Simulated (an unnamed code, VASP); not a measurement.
# Bi2Te2PbS2: VASP beside the unnamed code, part 2 of 3

Wanted: the spread between two codes on one cell, functional and k mesh.  Valence electrons are named where the data sets of a main pair hold unlike numbers.

VASP 6.6.1 and the unnamed code.

So far: The structure; VASP: single point, PBEsol.

### Step 3. The unnamed code: single point, PBEsol

Level of this step: the unnamed code beside VASP: Kohn-Sham DFT, plane waves, PBEsol (unnamed code).

The unnamed code runs on its default PAW (the set named soft_2) files.

The same cell, functional, mesh and smearing now go to the unnamed code, which takes its cutoff from its data sets.

Contents of input.yaml:

```yaml
crystal:
  lattice:
    - [4.2701, 0.0, 0.0]
    - [-2.13505, 3.698015077, 0.0]
    - [0.0, 0.0, 18.4540012131]
  atoms:
    - { symbol: Te, position: [0.666666667, 0.333333333, 0.7832448392] }
    - { symbol: Te, position: [0.666666667, 0.333333333, 0.2167551608] }
    - { symbol: Bi, position: [0.0, 0.0, 0.6867494649] }
    - { symbol: Bi, position: [0.333333333, 0.666666667, 0.3132505351] }
    - { symbol: S, position: [0.333333333, 0.666666667, 0.5919622313] }
    - { symbol: S, position: [0.0, 0.0, 0.4080377687] }
    - { symbol: Pb, position: [0.666666667, 0.333333333, 0.5] }
hamiltonian:
  xc: pbesol
  pseudopotentials: { kind: paw }
kpoints:
  mp_grid: { grid: [9, 9, 1] }
scf:
  occupations: { method: gaussian, width: 0.05 }
  n_extra_bands: 5
efield:
  axis: 3
  dipole_correction: true
  ramp_width: 0.04
output:
  forces: true
  eigenvalues: true
```

Started as:

```bash
dft run input.yaml --threads 4 --pin off --max-ram 9216MiB --backend cpu --events-out ev --progress --plain --runs-dir out
```

Numbers of over 12 decimals in the logs are rounded to 6 here.

The program printed:

```text
scf.n_extra_bands = 5 over 44 filled bands (N_el = 88.0): the run solves 49 bands
Engine: dft, x86_64-unknown-linux-gnu
Pseudopotentials: kind: paw
Pseudopotential: Te, paw, valence charge 16, recommended cutoff 420 eV (normal), Te.paw
Pseudopotential: Bi, paw, valence charge 15, recommended cutoff 420 eV (normal), Bi.paw
Pseudopotential: S, paw, valence charge 6, recommended cutoff 420 eV (normal), S.paw
Pseudopotential: Pb, paw, valence charge 14, recommended cutoff 420 eV (normal), Pb.paw
Functional definition: PBEsol
  exchange = pbesol_x
  correlation = pbesol_c
Crystal: 7 atoms, lattice volume = 291.405 Å³
Basis set: ecut = 420 eV, 5659 PW (Γ), exchange–correlation on 60×60×250 points (8 copies of the dense FFT grid, shifted against one another)
Bands: 49, of which v1, the nominal top of the filled ones, is band 44 counted from 1 (43 counted from 0)
Symmetry: 6 space group operations
k-points: 12 of 81 (time reversal used)
Non-local potential: Te, projectors of the file, l = 0: 2, l = 1: 2, l = 2: 2, l = 3: 2
Non-local potential: Bi, projectors of the file, l = 0: 2, l = 1: 2, l = 2: 2, l = 3: 2
Non-local potential: S, projectors of the file, l = 0: 2, l = 1: 2, l = 2: 2
Non-local potential: Pb, projectors of the file, l = 0: 2, l = 1: 2, l = 2: 2, l = 3: 2
PAW form: soft (Blöchl's): semilocal exchange-correlation on the pseudo side does not see the compensation charge
PAW frozen core: Te, regenerated for the run's functional, and the local potential with it (the file was generated under x = pbe(κ = 0.804, μ = 0.219515), c = pbe(β = 0.066725))
PAW frozen core: Bi, regenerated for the run's functional, and the local potential with it (the file was generated under x = pbe(κ = 0.804, μ = 0.219515), c = pbe(β = 0.066725))
PAW frozen core: S, regenerated for the run's functional, and the local potential with it (the file was generated under x = pbe(κ = 0.804, μ = 0.219515), c = pbe(β = 0.066725))
PAW frozen core: Pb, regenerated for the run's functional, and the local potential with it (the file was generated under x = pbe(κ = 0.804, μ = 0.219515), c = pbe(β = 0.066725))
PAW one-centre angular grid: Te, 590 points (default); XC on 64 Gauss nodes
PAW one-centre angular grid: Bi, 590 points (default); XC on 64 Gauss nodes
PAW one-centre angular grid: S, 110 points (default); XC on 64 Gauss nodes
PAW one-centre angular grid: Pb, 590 points (default); XC on 64 Gauss nodes
Initial density: superposition of atomic densities (neutral atoms: chi_scale 0, normalization atom), corrected by the library's trained network
Initial wavefunctions: pseudopotential atomic-orbital guess
Functional: x = pbesol(κ = 0.804, μ = 0.123457), c = pbesol(β = 0.046)
SCF iter   1: F=—  HF=-51814.145313 eV  |F-HF|=—  |Δ(HF+E_count)|=         —  Δρ=3.17e-3  dr2=9.90e-2  ethr=1.77e-3  p=0.000 e·Å  D=7.50e-14 V/Å  ΔV_dip=-0.00 eV  dr2_dipole=1.04e-8  V_vac-E_F(+/−)=5.01/5.01 eV  ⟨swp⟩=7.3  Hψ=2544  notcnv=0
efield: sawtooth ramp at fractional position 0.9800 (placed from the atoms, in the widest stretch of the axis that holds none; the zero of the levels goes with the place), width 0.0400; the density the first Hamiltonian is built on has a dipole p = 0.000 e·Å; the dipole correction subtracts the counter field D = 7.50e-14 V/Å, which shifts the + side's vacuum level by -0.00 eV against the − side's; the planar-averaged density in the ramp window peaks in size at 1.2e-3 e/Å³
preconditioner: auto → Resta (q_TF=auto, 2.235 Å⁻¹)  ε∞=3.4  [insulator: Δε(μ)=0.895 eV  Ē_g=9.808 eV  σ=0.050 eV  W_gap=1.00  n_scr=66 (ndim 8)  ℏωp=15.1 eV  f_vac=0.270  D(μ)=0.00/eV (n_scr^D=0)  ε∞_Penn≈3.4  vacuum switching on, ρ_ref=7.0e-3 e/Å³]
SCF iter   2: F=—  HF=-51814.135885 eV  |F-HF|=—  |Δ(HF+E_count)|=   9.43e-3  Δρ=1.60e-3  dr2=8.71e-2  ethr=1.12e-4  p=-0.000 e·Å  D=-1.92e-5 V/Å  ΔV_dip=0.00 eV  dr2_dipole=7.62e-8  V_vac-E_F(+/−)=5.19/5.20 eV  ⟨swp⟩=2.8  Hψ=889  notcnv=0  defer=12
SCF iter   3: F=—  HF=-51814.129900 eV  |F-HF|=—  |Δ(HF+E_count)|=   5.98e-3  Δρ=8.19e-4  dr2=7.04e-3  ethr=9.90e-5  p=0.000 e·Å  D=7.28e-6 V/Å  ΔV_dip=-0.00 eV  dr2_dipole=2.29e-8  V_vac-E_F(+/−)=5.08/5.09 eV  ⟨swp⟩=2.0  Hψ=702  notcnv=0  defer=12
SCF iter   4: F=—  HF=-51814.129806 eV  |F-HF|=—  |Δ(HF+E_count)|=   9.43e-5  Δρ=3.36e-4  dr2=4.90e-4  ethr=8.00e-6  p=-0.000 e·Å  D=-1.16e-5 V/Å  ΔV_dip=0.00 eV  dr2_dipole=2.95e-8  V_vac-E_F(+/−)=5.11/5.11 eV  ⟨swp⟩=2.0  Hψ=662  notcnv=0  defer=12
SCF iter   5: F=—  HF=-51814.129943 eV  |F-HF|=—  |Δ(HF+E_count)|=   1.37e-4  Δρ=8.36e-5  dr2=2.84e-5  ethr=5.57e-7  p=0.000 e·Å  D=6.45e-5 V/Å  ΔV_dip=-0.00 eV  dr2_dipole=1.13e-6  V_vac-E_F(+/−)=5.11/5.12 eV  ⟨swp⟩=2.0  Hψ=740  notcnv=0  defer=12
SCF iter   6: F=—  HF=-51814.129656 eV  |F-HF|=—  |Δ(HF+E_count)|=   2.87e-4  Δρ=2.49e-5  dr2=1.23e-5  ethr=3.23e-8  p=-0.000 e·Å  D=-2.62e-4 V/Å  ΔV_dip=0.00 eV  dr2_dipole=1.77e-5  V_vac-E_F(+/−)=5.12/5.12 eV  ⟨swp⟩=2.0  Hψ=816  notcnv=0  defer=12
SCF iter   7: F=—  HF=-51814.129657 eV  |F-HF|=—  |Δ(HF+E_count)|=   9.51e-7  Δρ=2.03e-5  dr2=1.13e-5  ethr=1.40e-8  p=0.000 e·Å  D=2.69e-4 V/Å  ΔV_dip=-0.00 eV  dr2_dipole=1.86e-5  V_vac-E_F(+/−)=5.11/5.12 eV  ⟨swp⟩=2.0  Hψ=699  notcnv=0  defer=12
SCF iter   8: F=—  HF=-51814.129656 eV  |F-HF|=—  |Δ(HF+E_count)|=   1.11e-6  Δρ=8.29e-6  dr2=1.53e-6  ethr=1.28e-8  p=0.000 e·Å  D=8.83e-5 V/Å  ΔV_dip=-0.00 eV  dr2_dipole=2.09e-6  V_vac-E_F(+/−)=5.11/5.12 eV  ⟨swp⟩=2.0  Hψ=614  notcnv=0  defer=12
SCF iter   9: F=—  HF=-51814.129656 eV  |F-HF|=—  |Δ(HF+E_count)|=  3.13e-10  Δρ=3.33e-6  dr2=1.40e-7  ethr=1.74e-9  p=0.000 e·Å  D=2.02e-5 V/Å  ΔV_dip=-0.00 eV  dr2_dipole=1.11e-7  V_vac-E_F(+/−)=5.11/5.12 eV  ⟨swp⟩=2.0  Hψ=671  notcnv=0  defer=12
SCF iter  10: F=-51814.129656 eV  HF=-51814.129656 eV  |F-HF|=3.58e-9  |Δ(HF+E_count)|=   1.52e-8  Δρ=1.30e-6  dr2=8.67e-9  ethr=1.14e-10  p=0.000 e·Å  D=1.13e-6 V/Å  ΔV_dip=-0.00 eV  dr2_dipole=2.39e-10  V_vac-E_F(+/−)=5.11/5.12 eV  ⟨swp⟩=10.5  Hψ=2623  notcnv=0
WARN: efield: at this solve's end the planar-averaged density reaches 1.05e-3 e/Å³ inside the ramp window [0.9258, 0.0742] (bound 1e-5 e/Å³); the window's nearer edge stands 2.63 Å from this solve's nearest atom along the axis. Its work functions, free energy, forces, stress, dipole, levels and responses can be off, and this figure does not tell by how much. The cell may have no vacuum along `efield.axis`. A short vacuum, a low `basis.ecutwfc` or `basis.ecutrho_ratio` and negative occupations (`scf.occupations.method`) can put density there. See the manual's quickstart, § The vacuum guard
SCF 1 converged in 10 iterations: F = -51814.129656 eV  dr2 = 8.67e-9
  greatest PAW one-centre occupation: 0.998 electrons in one spin orbital (limit 2), on the Te atom at site 0 (counted from 0), in its partial waves of l = 2
SCF converged after 10 iterations
Free energy (F): -51814.129656 eV
Harris-Foulkes:  -51814.129656 eV  (|F-HF|=3.58e-9)
Internal energy: -51814.129656 eV  (E = F + TS)
E sigma→0 (E₀):  -51814.129656 eV
Fermi energy:    4.548752 eV
Dipole field:    D = -0.000016 V/Å  (p = -0.000026 e·Å, saw-weighted, corrected)
Work function:   Φ+ = 5.1112 eV (in doubt: plateau slope 1.1e-1 eV/Å)   Φ− = 5.1159 eV (in doubt: plateau slope 7.0e-2 eV/Å)
Levels:          The Fermi level and band energies are counted from a zero that moves with the ramp; work functions are not
Vacuum region:   at the solve's end the planar-averaged density reaches 1.05e-3 e/Å³ inside the ramp window [0.9258, 0.0742] (bound 1e-5 e/Å³)
--- Per-component energies (eV) ---
  E_band       = -1147.437003
  E_kinetic    = 1460.646127
  E_local      = -18294.044193  (includes V_loc(G=0)·N_el)
  E_nonlocal   = 920.985333
  E_hartree    = 8621.748346
  E_xc         = -957.954811
  E_vxc        = -802.668816  (∫ρ·V_xc dr)
  E_paw        = -41609.195207  (= ΣΔE_a)
  E_vpaw       = -1675.845815  (= ΣTr[D̂ρ^β])
  E_aug_tail   = -0.001223  (compensation charges beyond the density's cutoff)
  E_efield     = 0.000000  (sawtooth field / dipole correction)
  E_vefield    = 0.000000  (∫n·V_field dr)
  E_ewald      = -1957.429178
  E_core_change = 1.115150  (= ΣΔE_core)
  E_smearing   = -0.000000  (= −TS)
  E_closure    = -0.000000  (closes the sum)
  Σ components = -51814.129656   (vs F -51814.129656, Δ=0.00e0)
--- Forces (eV/Å), atoms counted from 1 ---
  atom   1  Te    -0.00000000    -0.00000000    -0.20649016
  atom   2  Te     0.00000000     0.00000000     0.20648498
  atom   3  Bi    -0.00000000    -0.00000000     0.01594504
  atom   4  Bi    -0.00000000     0.00000000    -0.01594144
  atom   5  S      0.00000000    -0.00000000     0.01485564
  atom   6  S      0.00000000     0.00000000    -0.01481065
  atom   7  Pb    -0.00000000     0.00000000    -0.00003681
  max |Σ_I F_I| component: 6.59e-6 eV/Å
--- Band table (eV; the first three rows and the last of 12) ---
  k-point 0: bands = [... 40 lower, 3.7461, 3.8049, 3.8049, 3.9626, 5.0122, 5.9511, 6.1308, 6.1308, ... 1 higher]
  k-point 1: bands = [... 40 lower, 3.6495, 3.7329, 3.9502, 4.0375, 5.5381, 6.1327, 6.3303, 6.3397, ... 1 higher]
  k-point 2: bands = [... 40 lower, 3.3909, 3.6032, 3.7655, 4.0028, 5.7956, 6.2567, 6.6742, 7.0827, ... 1 higher]
  k-point 11: bands = [... 40 lower, 2.7309, 3.4945, 3.4946, 3.8863, 6.4776, 6.4776, 7.2898, 7.7440, ... 1 higher]
```

Wall time 3.7 s (4 threads of Intel Xeon Platinum 8488C (Sapphire Rapids), shared host); peak memory 0.8 GiB; 14 s of CPU time.

In the SCF lines HF is the Harris–Foulkes energy and dr2 the Hartree energy of the density residual, in eV; the loop may stop once dr2 is under the threshold and the program's other checks hold. Hψ counts applications of the Hamiltonian.

### Step 4. Differences

Known differences besides the potentials themselves: the data sets hold 88 valence electrons in the unnamed code (on its default PAW (the set named soft_2) files) and 38 in VASP; the cutoff is 420 eV in the unnamed code and 350 eV in VASP (PREC = Normal); the unnamed code makes its cores anew for this functional, VASP keeps those of its PBE data sets; VASP leaves aspherical gradient terms in its spheres out (LASPH is not set), the unnamed code keeps them. Total energies have different zeros and are not compared.

Both answers:

```tsv
quantity	unnamed code	VASP	difference
gap on the k mesh (eV)	0.932	0.918	+0.013
```

Forces (eV/Å; atoms numbered as in POSCAR):

```tsv
atom	unnamed code x, y, z	VASP x, y, z
Te1	0.000, 0.000, -0.206	0.000, 0.000, -0.168
Te2	0.000, 0.000, 0.206	0.000, 0.000, 0.168
Bi3	0.000, 0.000, 0.016	0.000, 0.000, -0.038
Bi4	0.000, 0.000, -0.016	0.000, 0.000, 0.038
S5	0.000, 0.000, 0.015	0.000, 0.000, 0.005
S6	0.000, 0.000, -0.015	0.000, 0.000, -0.005
Pb7	0.000, 0.000, 0.000	0.000, 0.000, 0.000
```

The forces differ by 21 meV/Å r.m.s., which is 38.8 % of the r.m.s. force of 0.053 eV/Å (both taken over all components). A gap on the mesh is an upper bound, since the band edges may lie between its points; neither run holds spin-orbit coupling, which can move the band edges of a compound of Bi. Where the cell holds vacuum, a pressure given here is an average over it and none of the material.

### Step 5. Other set-ups

Further runs change the set-up of one program: the unnamed code's method, potentials or start, or VASP's data sets, cutoff or form of LDA. The table gives the unnamed code less VASP for each quantity, since a change that brings one quantity closer may part another.

```tsv
run	r.m.s. force difference (meV/Å)	gap on the k mesh (eV)
as above	21	0.013
cores kept as stored	20	0.012
The unnamed code's larger PAW set (cutoff 700 eV)	19	0.016
norm-conserving potentials (cutoff 1120 eV)	21	0.0096
```

Wall times of the further runs, in the table's order: the unnamed code 4.7 s, the unnamed code 18 s and the unnamed code 22 s, on 4 threads of Intel Xeon Platinum 8488C (Sapphire Rapids), shared host.

### Step 6. The unnamed code: single point, LDA

With cell and atoms fixed, the geometry can't cause a difference; cores, projectors, grids and the points listed under the comparison can.

input.yaml, the sections that differ from step 3:

```yaml
crystal:
  lattice:
    - [4.2701, 0.0, 0.0]
    - [-2.13505, 3.698015077, 0.0]
    - [0.0, 0.0, 25.4540012116]
  atoms:
    - { symbol: Te, position: [0.666666667, 0.333333333, 0.705350843] }
    - { symbol: Te, position: [0.666666667, 0.333333333, 0.294649157] }
    - { symbol: Bi, position: [0.0, 0.0, 0.635392264] }
    - { symbol: Bi, position: [0.333333333, 0.666666667, 0.364607736] }
    - { symbol: S, position: [0.333333333, 0.666666667, 0.566672077] }
    - { symbol: S, position: [0.0, 0.0, 0.433327923] }
    - { symbol: Pb, position: [0.666666667, 0.333333333, 0.5] }
hamiltonian:
  xc: lda
  pseudopotentials: { kind: paw }
# kpoints, scf, efield, output: as in step 3
```

The program printed:

```text
[...]
Crystal: 7 atoms, lattice volume = 401.941 Å³
Basis set: ecut = 420 eV, 7831 PW (Γ)
Bands: 49, of which v1, the nominal top of the filled ones, is band 44 counted from 1 (43 counted from 0)
Symmetry: 6 space group operations
k-points: 12 of 81 (time reversal used)
[...]
k-point 0: bands = [... 40 lower, 0.9116, 0.9748, 0.9748, 1.1144, 2.1344, 3.0770, 3.2594, 3.2594, ... 1 higher]
  k-point 1: bands = [... 40 lower, 0.8173, 0.9067, 1.1128, 1.1958, 2.6691, 3.2578, 3.4480, 3.4565, ... 1 higher]
  k-point 2: bands = [... 40 lower, 0.5614, 0.7828, 0.9287, 1.1641, 2.9185, 3.3865, 3.7958, 4.2086, ... 1 higher]
  k-point 11: bands = [... 40 lower, -0.0939, 0.6624, 0.6624, 1.0587, 3.6022, 3.6022, 4.3931, 4.8602, ... 1 higher]
[key lines of the parts left out:]
SCF converged after 10 iterations
Free energy (F): -51169.637616 eV
Fermi energy:    1.690186 eV
Dipole field:    D = 0.000021 V/Å  (p = 0.000046 e·Å, saw-weighted, corrected)
Work function:   Φ+ = 5.3253 eV   Φ− = 5.3258 eV
```

Wall time 5 s (4 threads); peak memory 0.92 GiB; 19 s of CPU time.

### Step 7. VASP: single point, LDA

The same cell, functional (in two slightly different forms), mesh and smearing now go to VASP, with its own data sets.

Contents of INCAR:

```
SYSTEM = Bi2Te2PbS2
PREC = Normal
ENCUT = 350
EDIFF = 1E-06
NELM = 120
ISMEAR = 0
SIGMA = 0.05
LREAL = .FALSE.
ALGO = Normal
GGA = CA
NBANDS = 26
LORBIT = 11
LWAVE = .FALSE.
LCHARG = .FALSE.
KPAR = 4
IDIPOL = 3
LDIPOL = .TRUE.
DIPOL = 0.5 0.5 0.5
LVHAR = .TRUE.
LVACPOTAV = .TRUE.
```

Contents of POSCAR:

```
Bi2Te2PbS2
1.0
    4.2701000000      0.0000000000      0.0000000000
   -2.1350500000      3.6980150770      0.0000000000
    0.0000000000      0.0000000000     25.4540012116
Te Bi S Pb
2 2 2 1
Direct
    0.6666666670      0.3333333330      0.7053508430
    0.6666666670      0.3333333330      0.2946491570
    0.0000000000      0.0000000000      0.6353922640
    0.3333333330      0.6666666670      0.3646077360
    0.3333333330      0.6666666670      0.5666720770
    0.0000000000      0.0000000000      0.4333279230
    0.6666666670      0.3333333330      0.5000000000
```

Contents of KPOINTS:

```
Automatic mesh
0
Gamma
9 9 1
0 0 0
```

PAW data sets: Te, Bi, S and Pb (PBE family, release 64).

Started as:

```bash
mpirun -np 4 vasp_std
```

The program printed:

```text
[banner, memory and clock lines left out]
running    4 mpi-ranks, on    1 nodes
[...]
[... a notice as in an earlier step ...]

 LDA part: xc-table for (Slater(with rela. corr.)+CA(PZ))
 , standard interpolation
 POSCAR, INCAR and KPOINTS ok, starting setup
[...]
entering main loop
       N       E                     dE             d eps       ncg     rms          rms(c)
DAV:   1     0.212747905247E+03    0.21275E+03   -0.10477E+04   624   0.804E+02
DAV:   2    -0.315967304021E+01   -0.21591E+03   -0.21135E+03   936   0.163E+02
DAV:   3    -0.322025772635E+02   -0.29043E+02   -0.28738E+02   752   0.654E+01
DAV:   4    -0.337003963505E+02   -0.14978E+01   -0.14933E+01   972   0.164E+01
[...]
DAV:  21    -0.325712176669E+02   -0.53902E-05   -0.14034E-07   426   0.118E-03    0.146E-03
DAV:  22    -0.325712202327E+02   -0.25658E-05   -0.60101E-08   370   0.831E-04    0.116E-03
DAV:  23    -0.325712211396E+02   -0.90688E-06   -0.38587E-08   368   0.667E-04
 [... a notice as in an earlier step ...]

   1 F= -.32571221E+02 E0= -.32571221E+02  d E =-.211155E-11
```

Hardware: 4 MPI ranks of AMD EPYC 7R43 (Zen 3), shared host.

OUTCAR, selected parts (step 7):

```text
  Total       -4.0426741     -4.0426741     -3.1979255      0.0000000      0.0000000      0.0000000
  in kB      -16.1144887    -16.1144887    -12.7472393      0.0000000      0.0000000      0.0000000
  external PRESSURE =     -14.9920722 kB  Pullay stress =       0.0000000 kB

 POSITION                                       TOTAL-FORCE (eV/Angst)
 -----------------------------------------------------------------------------------
      2.13505      1.23267     17.95400        -0.000000      0.000000     -0.282540
      2.13505      1.23267      7.50000         0.000000      0.000000      0.282540
      0.00000      0.00000     16.17328        -0.000000      0.000000     -0.028746
     -0.00000      2.46534      9.28073         0.000000     -0.000000      0.028746
     -0.00000      2.46534     14.42407         0.000000      0.000000     -0.007773
      0.00000      0.00000     11.02993        -0.000000     -0.000000      0.007773
      2.13505      1.23267     12.72700        -0.000000      0.000000     -0.000000
 -----------------------------------------------------------------------------------
    total drift:                               -0.000002      0.000001     -0.000090

  FREE ENERGIE OF THE ION-ELECTRON SYSTEM (eV)
  ---------------------------------------------------
  free  energy   TOTEN  =       -32.5712211396 eV

  energy  without entropy=      -32.5712211396  energy(sigma->0) =      -32.57122114

[... 1 part as in an earlier step ...]

[... 2 further parts left out ...]
[key lines of the parts left out:]
E-fermi :  -0.3341
```

### Step 8. Differences

What differs besides the data sets and the points named for the pairs above, as far as they apply: the two LDA forms differ slightly; the data sets hold 88 valence electrons in the unnamed code (on its default PAW (the set named soft_2) files) and 38 in VASP; VASP's log shows a relativistic correction to its local exchange, the unnamed code's none. Total energies have different zeros and are not compared.

The two programs side by side:

```tsv
quantity	unnamed code	VASP	difference
gap on the k mesh (eV)	0.893	0.870	+0.023
```

Forces (eV/Å; atoms numbered as in POSCAR):

```tsv
atom	unnamed code x, y, z	VASP x, y, z
Te1	0.000, 0.000, -0.385	0.000, 0.000, -0.283
Te2	0.000, 0.000, 0.385	0.000, 0.000, 0.283
Bi3	0.000, 0.000, 0.056	0.000, 0.000, -0.029
Bi4	0.000, 0.000, -0.055	0.000, 0.000, 0.029
S5	0.000, 0.000, -0.002	0.000, 0.000, -0.008
S6	0.000, 0.000, 0.002	0.000, 0.000, 0.008
Pb7	0.000, 0.000, 0.000	0.000, 0.000, 0.000
```

The forces differ by 41 meV/Å r.m.s., which is 46.6 % of the r.m.s. force of 0.088 eV/Å (both taken over all components). A gap on the mesh is an upper bound, since the band edges may lie between its points; neither run holds spin-orbit coupling, which can move the band edges of a compound of Bi. Where the cell holds vacuum, a pressure given here is an average over it and none of the material.

### Step 9. Other set-ups

Further runs change the set-up of one program: the unnamed code's method, potentials or start, or VASP's data sets, cutoff or form of LDA. The table gives the unnamed code less VASP for each quantity, since a change that brings one quantity closer may part another.

```tsv
run	r.m.s. force difference (meV/Å)	gap on the k mesh (eV)
as above	41	0.023
cores kept as stored	41	0.021
The unnamed code's larger PAW set (cutoff 700 eV)	39	0.025
norm-conserving potentials (cutoff 1120 eV)	43	0.021
```

Wall times of the further runs, in the table's order: the unnamed code 4.5 s, the unnamed code 16 s and the unnamed code 23 s, on 4 threads of Intel Xeon Platinum 8488C (Sapphire Rapids), shared host.

(Part 2 of 3 ends here.)

[Lines on the potential files, build, host, timing and source positions are cut from VASP's logs without a mark.]

[Logs are printed without paths, hosts, clocks, repeated set-up lines and the standing remarks that a program may print on its own settings, such as how far it seeks lower states.]

[Hosts, paths, dates, database ids (printed as entryN), source tags and the programs' standing remarks are cut or masked in the printed files.]

[VASP runs that did not converge can be left out without a line of their own.]
